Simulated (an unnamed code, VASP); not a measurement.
# GaN in two plane-wave programs, part 2 of 2

Wanted: the spread between two codes on one cell, functional and k mesh. The cell is taken from a series of runs on this material, whose earlier steps may have relaxed, scaled, displaced or heated it; both programs get it as it stands.

VASP 6.6.1 and the unnamed code.

So far: Starting point; VASP: zone-centre phonons, LDA.

**3. The unnamed code: zone-centre phonons, LDA**

Level of this step: the unnamed code beside VASP: Kohn-Sham DFT, plane waves, LDA (unnamed code).

Unnamed-code runs on norm-conserving files, of PseudoDojo where its log says so.

The same cell, functional (in two slightly different forms) and mesh now go to the unnamed code, which takes its cutoff from its data sets.

input.yaml reads:

```yaml
crystal:
  lattice:
    - [0.0, 2.0896594953, 2.0896594953]
    - [2.0896594953, 0.0, 2.0896594953]
    - [2.0896594953, 2.0896594953, 0.0]
  atoms:
    - { symbol: Ga, position: [0.0, 0.0, 0.0] }
    - { symbol: "N", position: [0.5, 0.5, 0.5] }
kpoints:
  mp_grid: { grid: [12, 12, 12] }
hamiltonian:
  xc: lda
  pseudopotentials: { kind: nc }
scf:
  occupations: { method: fixed }
output:
  eigenvalues: true
phonons:
  method: dfpt
  qmesh: [4, 4, 4]
  temperatures: { t_max: 1000, t_step: 50 }
  qpath:
    path:
      - [[0.0, 0.0, 0.0], [0.5, 0.0, 0.5], [0.625, 0.25, 0.625]]
      - [[0.375, 0.375, 0.75], [0.0, 0.0, 0.0], [0.5, 0.5, 0.5], [0.5, 0.25, 0.75], [0.5, 0.0, 0.5]]
    npoints: 10
  non_analytic_term:
    high_frequency_dielectric_tensor: [[8.0117, 0.0, 0.0], [0.0, 8.0117, 0.0], [0.0, 0.0, 8.0117]]
    born_effective_charges:
      - { species: Ga, tensor: [[3.593, 0.0, 0.0], [0.0, 3.593, 0.0], [0.0, 0.0, 3.593]] }
      - { species: "N", tensor: [[-3.593, 0.0, 0.0], [0.0, -3.593, 0.0], [0.0, 0.0, -3.593]] }
    source: "zone-centre run at this cell"
```

The run is started by

```console
dft run input.yaml --threads 4 --pin off --max-ram 10240MiB --backend cpu --events-out ev --progress --plain --runs-dir out
```

Log:

```text
Engine: dft, aarch64-unknown-linux-gnu
Pseudopotentials: kind: nc
Pseudopotential: Ga, nc, valence charge 13, recommended cutoff 1088.45545 eV (normal), Ga.nc.paw (PseudoDojo's, or run here from an input of PseudoDojo's: the run reads no file of this project's for it)
Pseudopotential: N, nc, valence charge 5, recommended cutoff 1142.878222 eV (normal), N.nc.paw (PseudoDojo's, or run here from an input of PseudoDojo's: the run reads no file of this project's for it)
Functional definition: SPW92
  exchange = slater_x
  correlation = pw_c
Crystal: 2 atoms, lattice volume = 18.250 Å³
Basis set: ecut = 1142.878222 eV, 1639 PW (Γ), exchange–correlation on 72×72×72 points (8 copies of the dense FFT grid, shifted against one another)
Bands: 13, of which v1, the nominal top of the filled ones, is band 9 counted from 1 (8 counted from 0)
Symmetry: 48 space group operations
k-points: 72 of 1728
Non-local potential: Ga, projectors of the file, l = 0: 2, l = 1: 2, l = 2: 2
Non-local potential: N, projectors of the file, l = 0: 2, l = 1: 2
Initial density: superposition of atomic densities (chi_scale 0.1, normalization cell, long waves kept (reshape's long-wave potential 0.00 eV rms))
Initial wavefunctions: pseudopotential atomic-orbital guess
Functional: x = slater, c = lda
SCF iter   1: F=—  HF=-2360.818967 eV  |F-HF|=—  |Δ(HF+E_count)|=         —  Δρ=9.24e-2  dr2=1.51e0  ethr=3.10e-3  ⟨swp⟩=4.7  Hψ=4535  notcnv=0  defer=124
preconditioner: auto → none  [insulator: Δε(μ)=1.779 eV  Ē_g=19.579 eV  n_scr=8 (ndim 8)  ℏωp=36.9 eV  f_vac=0.000  ε∞_Penn≈4.5]
SCF iter   2: F=—  HF=-2360.451295 eV  |F-HF|=—  |Δ(HF+E_count)|=   3.68e-1  Δρ=4.90e-2  dr2=2.47e-1  ethr=3.10e-3  ⟨swp⟩=2.1  Hψ=1932  notcnv=0  defer=105
SCF iter   3: F=—  HF=-2360.383984 eV  |F-HF|=—  |Δ(HF+E_count)|=   6.73e-2  Δρ=1.59e-2  dr2=1.89e-2  ethr=1.37e-3  ⟨swp⟩=2.1  Hψ=1367  notcnv=0  defer=139
SCF iter   4: F=—  HF=-2360.380397 eV  |F-HF|=—  |Δ(HF+E_count)|=   3.59e-3  Δρ=2.30e-3  dr2=3.30e-4  ethr=1.05e-4  ⟨swp⟩=2.0  Hψ=1152  notcnv=0  defer=139
SCF iter   5: F=—  HF=-2360.380371 eV  |F-HF|=—  |Δ(HF+E_count)|=   2.54e-5  Δρ=2.43e-4  dr2=2.38e-6  ethr=1.83e-6  ⟨swp⟩=2.6  Hψ=1537  notcnv=0  defer=138
SCF iter   6: F=—  HF=-2360.380374 eV  |F-HF|=—  |Δ(HF+E_count)|=   2.33e-6  Δρ=6.60e-5  dr2=3.02e-7  ethr=1.32e-8  ⟨swp⟩=2.1  Hψ=1530  notcnv=0  defer=16
SCF iter   7: F=—  HF=-2360.380376 eV  |F-HF|=—  |Δ(HF+E_count)|=   2.24e-6  Δρ=9.56e-6  dr2=6.68e-9  ethr=1.68e-9  ⟨swp⟩=2.7  Hψ=1665  notcnv=0
SCF iter   8: F=—  HF=-2360.380376 eV  |F-HF|=—  |Δ(HF+E_count)|=   2.18e-9  Δρ=8.73e-7  dr2=5.01e-11  ethr=3.71e-11  ⟨swp⟩=2.8  Hψ=1575  notcnv=0
SCF iter   9: F=-2360.380376 eV  HF=-2360.380376 eV  |F-HF|=0.00e0  |Δ(HF+E_count)|=  1.82e-11  Δρ=1.90e-8  dr2=2.52e-14  ethr=1.00e-12  ⟨swp⟩=7.1  Hψ=5006  notcnv=0
SCF 1 converged in 9 iterations: F = -2360.380376 eV  dr2 = 2.52e-14
NSCF: frozen V_eff on 72 k-points
NSCF: frozen V_eff on 163 k-points
DFPT response loops at q = (0, 0, 0) (fractional): preconditioner auto → none (the input reference at scf.mixing.eps_inf says where Resta's filter doesn't serve); β = 0.50; Broyden in place of MSR1
NSCF: frozen V_eff on 1872 k-points
DFPT response loops at q = (0, 0, 0.25) (fractional): mixed as the last ones told, above
NSCF: frozen V_eff on 952 k-points
DFPT response loops at q = (0, 0, -0.5) (fractional): preconditioner auto → Resta (q_TF=auto, 2.722 Å⁻¹)  ε∞=9.9 (no band partly filled); β = 1.00, the filter's whole step (`scf.mixing.beta` (0.50) is not read by the response loops at its default; to damp them type it under 1.00, their step now; it binds the ground state too); Broyden in place of MSR1
NSCF: frozen V_eff on 1020 k-points
DFPT response loops at q = (0, 0.25, 0.25) (fractional): preconditioner auto → none (the input reference at scf.mixing.eps_inf says where Resta's filter doesn't serve); β = 0.50; Broyden in place of MSR1
NSCF: frozen V_eff on 3456 k-points
DFPT response loops at q = (0, 0.25, -0.5) (fractional): preconditioner auto → Resta (q_TF=auto, 2.722 Å⁻¹)  ε∞=9.9 (no band partly filled); β = 1.00, the filter's whole step (`scf.mixing.beta` (0.50) is not read by the response loops at its default; to damp them type it under 1.00, their step now; it binds the ground state too); Broyden in place of MSR1
NSCF: frozen V_eff on 1872 k-points
DFPT response loops at q = (0, 0.25, -0.25) (fractional): mixed as the last ones told, above
NSCF: frozen V_eff on 560 k-points
DFPT response loops at q = (0, -0.5, -0.5) (fractional): mixed as the last ones told, above
NSCF: frozen V_eff on 1020 k-points
DFPT response loops at q = (0.25, -0.5, -0.25) (fractional): mixed as the last ones told, above
SCF converged after 9 iterations
Free energy (F): -2360.380376 eV
Harris-Foulkes:  -2360.380376 eV  (|F-HF|=0.00e0)
Internal energy: -2360.380376 eV  (E = F + TS)
E sigma→0 (E₀):  -2360.380376 eV
Fermi energy:    14.635405 eV
--- Per-component energies (eV) ---
  E_band       = 71.177589
  E_kinetic    = 1911.930551
  E_local      = -1246.172326  (includes V_loc(G=0)·N_el)
  E_nonlocal   = -1075.209055
  E_hartree    = 470.969036
  E_xc         = -645.546367
  E_vxc        = -461.309649  (∫ρ·V_xc dr)
  E_ewald      = -1776.352215
  E_smearing   = -0.000000  (= −TS)
  E_closure    = -0.000000  (closes the sum)
  Σ components = -2360.380376   (vs F -2360.380376, Δ=0.00e0)
--- Band table (eV; the first three rows and the last of 72) ---
  k-point 0: bands = [... 5 lower, 0.5087, 14.0743, 14.0743, 14.0743, 17.3227, 29.4463, 29.4463, 29.4463]
  k-point 1: bands = [... 5 lower, 0.4979, 13.2371, 14.0918, 14.0918, 17.9925, 27.4512, 28.9110, 28.9110]
  k-point 2: bands = [... 5 lower, 0.4937, 11.5981, 14.1448, 14.1448, 19.0773, 25.5261, 27.4944, 27.4944]
  k-point 71: bands = [... 5 lower, 3.5529, 9.0531, 9.0531, 9.8254, 19.8583, 24.6944, 25.0836, 25.0836]
--- Phonons (Γ-DFPT): 2 representative perturbations + reference (Σ response iterations 6) ---
  ASR residual: 1.831e-5 → 0.000e0 eV/Å²; symmetrization residual: 2.894e-7 eV/Å²
  ASR residual per site (eV/Å²): 1.83e-5 1.67e-5
  Γ frequencies (cm⁻¹): 0.00 0.00 0.00 249.44 249.44 249.44
--- Phonons (arbitrary-q DFPT): 8 irreducible q on the 4×4×4 mesh ---
  q = [0.0000, 0.0000, 0.0000] (star 1, of the zone-centre solve; hermiticity 2.17e-7, symmetrization 2.70e-14): -0.00 0.00 0.00 249.44 249.44 249.44
  q = [0.0000, 0.0000, 0.2500] (star 8, 2 solved perturbations on 936 of 1728 k-point pairs; hermiticity 4.82e-8, symmetrization 2.57e-12, the responses' own estimated error 2.1e-5 eV/Å²): 117.78 117.78 254.33 254.33 265.92 660.42
  q = [0.0000, 0.0000, -0.5000] (star 4, 2 solved perturbations on 476 of 1728 k-point pairs; hermiticity 2.30e-14, symmetrization 2.24e-12, the responses' own estimated error 2.0e-5 eV/Å²): 154.99 154.99 188.54 188.54 377.76 649.63
  q = [0.0000, 0.2500, 0.2500] (star 6, 4 solved perturbations in 1608 linear systems a pass and spin channel, the states on 510 of 1728 k-point pairs; hermiticity 1.73e-7, symmetrization 7.62e-13, the responses' own estimated error 2.4e-5 eV/Å²): 136.65 136.65 227.48 370.20 370.20 624.21
  q = [0.0000, 0.2500, -0.5000] (star 24, 4 solved perturbations in 5328 linear systems a pass and spin channel, the states on 1728 of 1728 k-point pairs; hermiticity 8.24e-8, symmetrization 2.46e-13, the responses' own estimated error 2.2e-5 eV/Å²): 161.94 194.07 279.06 354.73 462.09 611.90
  q = [0.0000, 0.2500, -0.2500] (star 12, 4 solved perturbations in 2892 linear systems a pass and spin channel, the states on 936 of 1728 k-point pairs; hermiticity 7.62e-8, symmetrization 2.44e-13, the responses' own estimated error 2.1e-5 eV/Å²): 148.09 190.35 230.29 291.46 482.51 624.26
  q = [0.0000, -0.5000, -0.5000] (star 3, 4 solved perturbations in 886 linear systems a pass and spin channel, the states on 280 of 1728 k-point pairs; hermiticity 8.82e-8, symmetrization 6.16e-13, the responses' own estimated error 2.1e-5 eV/Å²): 166.84 166.84 258.29 426.96 426.96 586.65
  q = [0.2500, -0.5000, -0.2500] (star 6, 4 solved perturbations in 1544 linear systems a pass and spin channel, the states on 510 of 1728 k-point pairs; hermiticity 1.17e-7, symmetrization 2.19e-12, the responses' own estimated error 2.0e-5 eV/Å²): 212.22 222.69 222.69 490.38 534.52 534.52
  sum rule: each row above includes the acoustic sum rule's correction from the zone centre's row sums; it moved no ω² by more than (0.57 cm⁻¹)²
  mesh force constants: q→R imaginary residual 1.40e-18; ASR residual 1.831e-5 → 0.000e0 eV/Å²; symmetrization residual 5.329e-15 eV/Å²
  interpolated dispersion: 63 rows × 6 modes
  density of states and harmonic sums: on the 28×28×28 q-mesh, interpolated from the force constants of a 4×4×4 supercell (with the dipole–dipole term of supplied tensors)
  largest difference from the sums on the solved wave vectors: F 4.79e-3 eV, S 8.90e-6 and C_V 3.94e-6 eV/K
  zero-point energy: 0.121689 eV/cell   skipped modes (ω ≤ 0): 3   left out of the sums: 2.28e-5 of the cell's modes: C_V's classical limit lies that fraction below 3 k_B per atom; for a crystal, a wire or a layer, F and S can be off by more, and a phonons.interpolated_qmesh denser along its periods is the remedy for the sampling
```

It took 3.6 min on 4 threads of Arm Neoverse V1, shared host; peak memory 3.6 GiB.

**4. Differences**

Known differences besides the potentials themselves: the two LDA forms differ slightly; fixed occupations in the unnamed code, narrow Gaussian smearing in VASP; VASP's run holds the zone centre alone; the cutoff is 1142.88 eV in the unnamed code and 600 eV in VASP; VASP's log shows a relativistic correction to its local exchange, the unnamed code's none. Total energies have different zeros and are not compared.

Both answers:

| quantity | unnamed code | VASP | difference |
| --- | --- | --- | --- |
| optical mode 1 to 3 (cm⁻¹) | 249.4 | 269.9 | -7.57 % |

Modes are paired by rising frequency, not by their patterns, so a pair may set unlike modes beside each other; they are those without the splitting of longitudinal modes.

**5. What came out**

```
r.m.s. difference of the optical zone-centre modes, each program's sorted by frequency (zone-centre phonons, LDA) : 20 cm⁻¹
difference in optical mode 1 to 3 (zone-centre phonons, LDA)                                                      : -7.6 %
```

**Reading.** The r.m.s. difference of the optical zone-centre modes, each program's sorted by frequency is 20 cm⁻¹ (zone-centre phonons, LDA). Among the rows given in per cent, the largest difference of the zone-centre phonons, LDA pair is in optical mode 1 to 3, -7.6 %. What causes the difference of the zone-centre phonons, LDA pair stays open here. How closely two codes agree says nothing of how well the functional describes the real material.

[Lines on the potential files, build, host, timing and source positions are cut from VASP's logs without a mark.]

[Logs are printed without paths, hosts, clocks, repeated set-up lines and the standing remarks that a program may print on its own settings, such as how far it seeks lower states.]

[Hosts, paths, dates, database ids (printed as entryN), source tags and the programs' standing remarks are cut or masked in the printed files.]

[VASP runs that did not converge can be left out without a line of their own.]
